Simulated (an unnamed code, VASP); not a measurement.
# Cross-check of Cs2HfF6 (P-3m1) between VASP and the unnamed code, part 2 of 2

Wanted: the spread between two codes on one cell, functional and k mesh. The cell is taken from a series of runs on this material, whose earlier steps may have relaxed, scaled, displaced or heated it; both programs get it as it stands.

VASP 6.6.1 and the unnamed code.

So far: The starting structure; the unnamed code: single point, r2SCANh with an exact-exchange share of 0.1.

## (3) VASP: single point, r2SCANh with an exact-exchange share of 0.1

Level of this step: r2SCANh; plane waves and PAW (Cs_sv, Hf_pv, F) (VASP).

The same cell, functional, mesh and smearing now go to VASP, with its own data sets.

Lines of VASP's logs that name or quote its potential files are left out.

The run reads the wave functions of an earlier VASP run, which isn't shown here.

Contents of INCAR:

```
SYSTEM = Cs2HfF6
PREC = Accurate
ENCUT = 520
EDIFF = 1E-06
NELM = 100
ISMEAR = -1
SIGMA = 0.01
LREAL = Auto
ALGO = Normal
LHFCALC = .TRUE.
AEXX = 0.1
METAGGA = R2SCAN
LASPH = .TRUE.
NBANDS = 165
PRECFOCK = Fast
LORBIT = 11
LWAVE = .FALSE.
LCHARG = .FALSE.
ISIF = 2
```

Contents of POSCAR:

```
Cs2HfF6
1.0
   -9.5729493289      5.5269448720      4.9844061600
    9.5729493289     -5.5269448720      4.9844061600
    3.1909831089      5.5269448707     -4.9844061600
Cs Hf F
8 4 24
Direct
    0.1817610000      0.0150940000      0.5000000000
    0.1817610000      0.5150940000      0.0000000000
    0.6817610000      0.0150940000      0.0000000000
    0.6817610000      0.5150940000      0.5000000000
    0.3182390000      0.4849060000      0.5000000000
    0.3182390000      0.9849060000      0.0000000000
    0.8182390000      0.4849060000      0.0000000000
    0.8182390000      0.9849060000      0.5000000000
    0.0000000000      0.0000000000      0.0000000000
    0.0000000000      0.5000000000      0.5000000000
    0.5000000000      0.0000000000      0.5000000000
    0.5000000000      0.5000000000      0.0000000000
    0.4646300000      0.3132750000      0.0000000000
    0.4646300000      0.8132750000      0.5000000000
    0.9646300000      0.3132750000      0.5000000000
    0.9646300000      0.8132750000      0.0000000000
    0.2375975000      0.3132750000      0.7729670000
    0.2375975000      0.8132750000      0.2729670000
    0.7375975000      0.3132750000      0.2729670000
    0.7375975000      0.8132750000      0.7729670000
    0.4646305000      0.0403080000      0.7270330000
    0.4646305000      0.5403080000      0.2270330000
    0.9646305000      0.0403080000      0.2270330000
    0.9646305000      0.5403080000      0.7270330000
    0.0353700000      0.1867250000      0.0000000000
    0.0353700000      0.6867250000      0.5000000000
    0.5353700000      0.1867250000      0.5000000000
    0.5353700000      0.6867250000      0.0000000000
    0.2624025000      0.1867250000      0.2270330000
    0.2624025000      0.6867250000      0.7270330000
    0.7624025000      0.1867250000      0.7270330000
    0.7624025000      0.6867250000      0.2270330000
    0.0353695000      0.4596920000      0.2729670000
    0.0353695000      0.9596920000      0.7729670000
    0.5353695000      0.4596920000      0.7729670000
    0.5353695000      0.9596920000      0.2729670000
```

Contents of KPOINTS:

```
Automatic mesh
0
Gamma
1 1 1
0 0 0
```

Potentials, in the order of the species: Cs_sv, Hf_pv and F (PBE family, release 64).

The run is started by

```sh
$ export OMP_NUM_THREADS=3
$ mpirun -np 1 vasp_gam
```

Numbers of over 12 decimals in the logs are rounded to 6 here.

Output:

```text
[banner, memory and clock lines left out]
running    1 mpi-ranks, on    1 nodes
[...]
Offloading initialized ...    1 GPUs detected
[...]
|                                                                             |
|               ----> ADVICE to this user running VASP <----                  |
|                                                                             |
|     You enforced a specific xc type in the INCAR file but a different       |
|     [... a line on the potential file left out ...]
|     I HOPE YOU KNOW WHAT YOU ARE DOING!                                     |
|                                                                             |

 LDA part: xc-table for (None), standard interpolation
 found WAVECAR, reading the header
 POSCAR, INCAR and KPOINTS ok, starting setup
[...]
reading WAVECAR
 the WAVECAR file was read successfully
 initial charge from wavefunction
 entering main loop
       N       E                     dE             d eps       ncg     rms          rms(c)
DAV:   1    -0.578153093032E+03   -0.57815E+03   -0.82422E+00   340   0.966E+00    0.372E+00
DAV:   2    -0.578023903763E+03    0.12919E+00   -0.76005E-01   364   0.264E+00    0.270E+00
DAV:   3    -0.578010945031E+03    0.12959E-01   -0.19511E-01   372   0.118E+00    0.371E+00
DAV:   4    -0.578010678820E+03    0.26621E-03   -0.15639E-02   372   0.340E-01    0.243E+00
[...]
DAV:  14    -0.578010143229E+03   -0.21346E-05   -0.17555E-07   204   0.144E-03    0.842E-03
DAV:  15    -0.578010144509E+03   -0.12809E-05   -0.87792E-08   196   0.102E-03    0.476E-03
DAV:  16    -0.578010145275E+03   -0.76592E-06   -0.39074E-08   180   0.657E-04
   1 F= -.57801015E+03 E0= -.57801015E+03  d E =-.109674E-10
```

From OUTCAR (step 3):

```text
  Total       -6.8319200     -6.5460461     -6.2471495      0.2475741     -0.0915325      0.1585400
  in kB      -15.5646840    -14.9133974    -14.2324422      0.5640307     -0.2085321      0.3611905
  external PRESSURE =     -14.9035079 kB  Pullay stress =       0.0000000 kB

 POSITION                                       TOTAL-FORCE (eV/Angst)
 -----------------------------------------------------------------------------------
     -0.00000      3.68463     -1.51100         0.002935     -0.001694     -0.008638
      3.19098     -1.84231      3.47341         0.002935     -0.001694     -0.008638
     -6.38197      3.68463      3.47341         0.002935     -0.001694     -0.008638
     -0.00000      3.68463      3.47341         0.002935     -0.001694     -0.008638
      3.19099      1.84231      1.51100        -0.002935      0.001694      0.008638
      6.38197     -3.68463      6.49540        -0.002935      0.001694      0.008638
     -3.19098      1.84231      6.49540        -0.002935      0.001694      0.008638
      3.19099      1.84231      6.49540        -0.002935      0.001694      0.008638
      0.00000      0.00000      0.00000        -0.000000     -0.000000      0.000000
      6.38197     -0.00000      0.00000        -0.000000     -0.000000      0.000000
     -3.19098      5.52694      0.00000        -0.000000     -0.000000      0.000000
      0.00000      0.00000      4.98441        -0.000000     -0.000000      0.000000
     -1.44891      0.83653      3.87739         0.231234     -0.133503      0.164140
      4.93305      0.83653      3.87739         0.231234     -0.133503      0.164140
[...]
-----------------------------------------------------------------------------------
    total drift:                               -0.000002      0.000002      0.000001

  FREE ENERGIE OF THE ION-ELECTRON SYSTEM (eV)
  ---------------------------------------------------
  free  energy   TOTEN  =      -578.0101452753 eV

  energy  without entropy=     -578.0101452753  energy(sigma->0) =     -578.01014528

[... 3 further parts left out ...]
[key lines of the parts left out:]
E-fermi :  -3.7172
```

The k-mesh is coarse for unscreened exact exchange, which converges slowly with it.

## (4) Differences

Known differences besides the potentials themselves: exact exchange at q = 0 is treated differently, which shows on coarse meshes; VASP keeps PBE cores, the unnamed code makes them for the functional; the data sets hold 344 valence electrons in the unnamed code (on its default PAW (the set named soft_2) files) and 280 in VASP; the cutoff is 500 eV in the unnamed code and 520 eV in VASP (PREC = Accurate, projectors in real space); VASP takes a coarser grid for exact exchange (PRECFOCK = Fast). Total energies have different zeros and are not compared.

Both answers:

```tsv
quantity	unnamed code	VASP	difference
gap on the k mesh (eV)	9.317	9.307	+0.010
```

Forces on 7 of the 36 atoms, those with the largest forces and the largest differences (eV/Å; atoms numbered as in POSCAR):

```tsv
atom	unnamed code x, y, z	VASP x, y, z
F21	-0.074, -0.026, 0.061	-0.243, -0.123, 0.186
F22	-0.074, -0.026, 0.061	-0.243, -0.123, 0.186
F23	-0.074, -0.026, 0.061	-0.243, -0.123, 0.186
F24	-0.074, -0.026, 0.061	-0.243, -0.123, 0.186
F34	0.074, 0.026, -0.061	0.243, 0.123, -0.186
F35	0.074, 0.026, -0.061	0.243, 0.123, -0.186
F36	0.074, 0.026, -0.061	0.243, 0.123, -0.186
```

The forces differ by 109 meV/Å r.m.s., where the r.m.s. force is 0.044 eV/Å in the unnamed code and 0.153 eV/Å in VASP: the atoms lie near their places of rest in the unnamed code, so a percentage would say little (all taken over all components). A gap on the mesh is an upper bound, since the band edges may lie between its points; neither run holds spin-orbit coupling, which can move the band edges of a compound of Hf.

## (5) Results

```
r.m.s. force difference (single point, r2SCANh with an exact-exchange share of 0.1) : 109 meV/Å
```

In words: The r.m.s. force difference is 109 meV/Å (single point, r2SCANh with an exact-exchange share of 0.1), beyond the 12 meV/Å picked in this series as the mark of a large difference. The data sets hold unlike numbers of valence electrons (344 in the unnamed code and 280 in VASP), so part of the differences may come from the potentials. What causes the difference of the single point, r2SCANh with an exact-exchange share of 0.1 pair stays open here. Such differences can come from data sets, numerical settings and the points named under the comparisons, not from the functional's error against experiment.

[Lines on the potential files, build, host, timing and source positions are cut from VASP's logs without a mark.]

[Logs are printed without paths, hosts, clocks, repeated set-up lines and the standing remarks that a program may print on its own settings, such as how far it seeks lower states.]

[Hosts, paths, dates, database ids (printed as entryN), source tags and the programs' standing remarks are cut or masked in the printed files.]

[VASP runs that did not converge can be left out without a line of their own.]
